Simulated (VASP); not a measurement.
# Al on the Si site in a supercell of Si, part 2 of 2

How easily does Al on the Si site form in Si? The host is relaxed first, then a supercell is run with and without the defect.

VASP 6.6.1, plane waves and PAW; the level of theory is named at each step.

So far. Step 6 (The defect cell, spin collinear, charge 0): Levels at the Fermi energy are partly filled: the carrier is shared among close levels or spread over a band.

### Step 7. The defect cell, charge -1

This step: PBEsol; plane waves and PAW (Al, Si) (VASP 6.6.1).

This cell carries charge -1, set by NELECT and balanced by a uniform background.

Contents of INCAR:

```
SYSTEM = AlSi63
PREC = Normal
ENCUT = 300
EDIFF = 1E-05
NELM = 120
ISMEAR = 0
SIGMA = 0.05
LREAL = Auto
ALGO = Fast
GGA = PS
NELECT = 256
LORBIT = 11
LWAVE = True
LCHARG = .FALSE.
KPAR = 4
NCORE = 2
IBRION = 2
NSW = 50
ISIF = 2
EDIFFG = -0.03
POTIM = 0.4
MAXMIX = 40
ISYM = 0
```

Contents of POSCAR:

```
AlSi63
1.0
   10.8774530944      0.0000000000      0.0000000000
    0.0000000000     10.8774530944      0.0000000000
    0.0000000000      0.0000000000     10.8774530944
Al Si
1 63
Direct
    0.5009531200      0.0022660200      0.0009113400
    0.7500000000      0.2500000000      0.0000000000
    0.7500000000      0.0000000000      0.2500000000
    0.0000000000      0.0000000000      0.0000000000
    0.2500000000      0.2500000000      0.0000000000
    0.5000000000      0.5000000000      0.0000000000
    0.7500000000      0.7500000000      0.0000000000
    0.2500000000      0.0000000000      0.2500000000
    0.5000000000      0.2500000000      0.2500000000
    0.7500000000      0.5000000000      0.2500000000
    0.5000000000      0.0000000000      0.5000000000
    0.7500000000      0.2500000000      0.5000000000
    0.7500000000      0.0000000000      0.7500000000
    0.0000000000      0.5000000000      0.0000000000
    0.2500000000      0.7500000000      0.0000000000
    0.0000000000      0.2500000000      0.2500000000
    0.2500000000      0.5000000000      0.2500000000
    0.5000000000      0.7500000000      0.2500000000
    0.0000000000      0.0000000000      0.5000000000
    0.2500000000      0.2500000000      0.5000000000
    0.5000000000      0.5000000000      0.5000000000
    0.7500000000      0.7500000000      0.5000000000
    0.2500000000      0.0000000000      0.7500000000
    0.5000000000      0.2500000000      0.7500000000
    0.7500000000      0.5000000000      0.7500000000
    0.0000000000      0.7500000000      0.2500000000
    0.0000000000      0.5000000000      0.5000000000
    0.2500000000      0.7500000000      0.5000000000
    0.0000000000      0.2500000000      0.7500000000
    0.2500000000      0.5000000000      0.7500000000
    0.5000000000      0.7500000000      0.7500000000
    0.0000000000      0.7500000000      0.7500000000
    0.6246175900      0.1250910100      0.1210688900
    0.8750000000      0.3750000000      0.1250000000
    0.8750000000      0.1250000000      0.3750000000
    0.1250000000      0.1250000000      0.1250000000
    0.3750000000      0.3750000000      0.1250000000
    0.6250000000      0.6250000000      0.1250000000
    0.8750000000      0.8750000000      0.1250000000
    0.3750000000      0.1250000000      0.3750000000
    0.6250000000      0.3750000000      0.3750000000
    0.8750000000      0.6250000000      0.3750000000
    0.6250000000      0.1250000000      0.6250000000
    0.8750000000      0.3750000000      0.6250000000
    0.8750000000      0.1250000000      0.8750000000
    0.1250000000      0.6250000000      0.1250000000
    0.3750179700      0.8719003800      0.1219858000
    0.1250000000      0.3750000000      0.3750000000
    0.3750000000      0.6250000000      0.3750000000
    0.6250000000      0.8750000000      0.3750000000
    0.1250000000      0.1250000000      0.6250000000
    0.3750000000      0.3750000000      0.6250000000
    0.6250000000      0.6250000000      0.6250000000
    0.8750000000      0.8750000000      0.6250000000
    0.3732642400      0.1256385100      0.8769310200
    0.6250000000      0.3750000000      0.8750000000
    0.8750000000      0.6250000000      0.8750000000
    0.1250000000      0.8750000000      0.3750000000
    0.1250000000      0.6250000000      0.6250000000
    0.3750000000      0.8750000000      0.6250000000
    0.1250000000      0.3750000000      0.8750000000
    0.3750000000      0.6250000000      0.8750000000
    0.6228497600      0.8752398900      0.8707120500
    0.1250000000      0.8750000000      0.8750000000
```

Contents of KPOINTS:

```
Automatic mesh
0
Gamma
2 2 2
0 0 0
```

The projector-augmented-wave data sets are Al and Si (PBE family, release 64).

Run with:

```console
$ mpirun -np 8 vasp_std
```

Run time: 17 min. Hardware: 8 MPI ranks of AMD EPYC 7R43, shared host; peak memory 3.2 GiB; 2.3 h of CPU time.

Step by step:

| step | energy less that of the first step (eV) | largest force (eV/Å) |
| --- | --- | --- |
| 1 | 0.0000 | 1.3861 |
| 2 | -0.1312 | 0.3664 |
| 3 | -0.1418 | 0.2849 |
| 4 | -0.1570 | 0.1052 |
| 5 | -0.1600 | 0.0997 |
| 6 | -0.1629 | 0.0398 |
| 7 | -0.1637 | 0.0448 |
| 8 | -0.1647 | 0.0225 |

The atoms that moved most (Å):

| atom | dx | dy | dz | length |
| --- | --- | --- | --- | --- |
| Si33 | 0.036 | 0.031 | 0.068 | 0.083 |
| Si47 | -0.029 | -0.001 | 0.057 | 0.064 |
| Si63 | 0.050 | -0.032 | 0.008 | 0.059 |
| Si55 | -0.017 | 0.026 | -0.049 | 0.058 |
| Al1 | -0.011 | -0.024 | -0.014 | 0.030 |
| Si31 | 0.010 | -0.011 | -0.013 | 0.019 |
| Si5 | -0.012 | 0.011 | -0.011 | 0.019 |
| Si13 | 0.008 | -0.012 | -0.011 | 0.019 |

Numbers from this step:

| Property | Result |
| --- | --- |
| electronic cycles | 57 |
| electrons | 256 |
| free energy (TOTEN) | -359.1566 eV |
| Fermi energy | 6.037 eV |

The run ended after 8 ionic steps, 0.165 eV below its first step, once the forces on the free atoms met EDIFFG = -0.03.

The 4 first neighbours (Si) lie 2.36 Å from the site in the perfect crystal and 2.41 Å on average after the relaxation (+2.3 %).

### Step 8. Putting the energies together

This step: point defect, PBEsol; plane waves and PAW (VASP 6.6.1).

No new run; the numbers come from the runs before.

This step gave:

```yaml
formation_energy_of_the_neutral_defect: 0.9649 eV
gap_of_the_host: 0.5103 eV
dielectric_constant_in_the_correction: 15.49
```

Formation energies (Si from its element, Al from its element), with the Fermi level at the valence top and at the conduction bottom (gap 0.51 eV):

| charge | at valence top (eV) | at conduction bottom (eV) | correction included (eV) |
| --- | --- | --- | --- |
| 0 | 0.96 | 0.96 | 0.00 |
| −1 | 1.07 | 0.56 | 0.08 |

```csv
Fermi level (eV),lowest formation energy (eV)
0.00,0.96
0.05,0.96
0.09,0.96
0.14,0.93
0.19,0.89
0.23,0.84
0.28,0.79
0.32,0.75
0.37,0.70
0.42,0.65
0.46,0.61
0.51,0.56
```

The formation energy is the energy of the relaxed defect cell less that of the perfect cell, with each removed atom booked to its reference and each added atom taken from it. For charge q, q times the Fermi level (the perfect cell's valence-band top plus E_F) and an image-charge term are added.

References, in eV an atom: Al -4.096 (crystal Fm-3m) and Si -5.743 (the host). They were run at the supercell's cutoff and functional, without U, and count both elements from their own phases.

By charge state:

| charge | formation energy, Fermi level at the valence-band top (eV) | of which image charge (eV) | shift of the far core potentials (eV) | moment (μB) | largest move from the displaced start (Å) |
| --- | --- | --- | --- | --- | --- |
| -1 | 1.071 | 0.083 | -0.051 | no spin | 0.08 |
| 0 | 0.965 | 0.000 | -0.066 | 0.00 | 0.10 |

The image-charge term is the point-charge Madelung energy over a dielectric constant of 15.49 (electrons and ions), scaled by 1 − (1 − 1/ε)/3. The potential shift aligns the single-particle levels and is not added to the energies; levels within 0.4 eV of an edge, or in cells whose shift exceeds 0.2 eV, are left out, since at this cell size they may be band states; some may be the defect's own.

Levels between neighbouring charges run, above the valence-band top: (0/-1) at 0.11 eV. The gap of the perfect cell on its mesh is 0.51 eV; a level outside it means that one of its two charges is never the lower one for a Fermi level in the gap. Without the image-charge terms (0/-1) would lie at 0.02 eV, next to a band edge, so this level is mostly the correction.

### Step 9. Summary of results

- formation energy at charge -1: 1.071 eV
- formation energy at charge 0: 0.965 eV
- gap of the host: 0.510 eV

**Reading.** Al on the Si site costs 1.07 eV at charge -1 and 0.96 eV at charge 0 with the Fermi level at the valence-band top, with every exchanged atom at the energy of its element. At charge 0: The 4 first neighbours (Si) lie 2.36 Å from the site in the perfect crystal and 2.42 Å on average after the relaxation (+2.6 %). At charge -1: The 4 first neighbours (Si) lie 2.36 Å from the site in the perfect crystal and 2.41 Å on average after the relaxation (+2.3 %). With the Fermi level at the valence-band top the lowest of the charge states run is 0, and at the conduction-band bottom -1. Semilocal functionals make the gap too small, so transition levels near the band edges are uncertain. At charge 0 the unpaired carrier holds well under 1 μB and is spread over several levels, so that state is not a localised one at this level and the charge correction does not strictly apply between it and its neighbours. The supercell of 64 atoms is small, so interactions between images remain.

Comparison with the measured values:

```
                         quantity  measured           PBEsol
           lattice constant a (Å)     5.431   5.439 (+0.1 %)
band gap (gap on the k-mesh) (eV)      1.12  0.46 (-0.66 eV)
```

Measured values from pmc:9142567 (2022) and pmc:6179974 (2018).

Verdict: The lattice constant a is off by +0.1 %: good agreement. The band gap is off by -0.66 eV. Local and semilocal functionals usually give gaps below the measured ones. The computed gap is read on a k-mesh, which can miss the band edges. An optical gap can lie under the band gap by the exciton's binding. Zero-point and thermal motion shift the measured gap. The grades are ours: good and fair within 0.7 and 1.5 % for the lattice constant a. For lattice constants the calculation has a static lattice, without zero-point motion or thermal expansion.

[Lines on the potential files, build, host, timing and source positions are cut from VASP's logs without a mark.]

[Logs are printed without paths, hosts, clocks, repeated set-up lines and the standing remarks that a program may print on its own settings, such as how far it seeks lower states.]

[Hosts, paths, dates, database ids (printed as entryN), source tags and the programs' standing remarks are cut or masked in the printed files.]

[Runs that stopped without an error message from VASP are left out.]

[In band tables of VASP the shares of atoms and orbitals are scaled to a sum of 1 inside the atoms' spheres.]
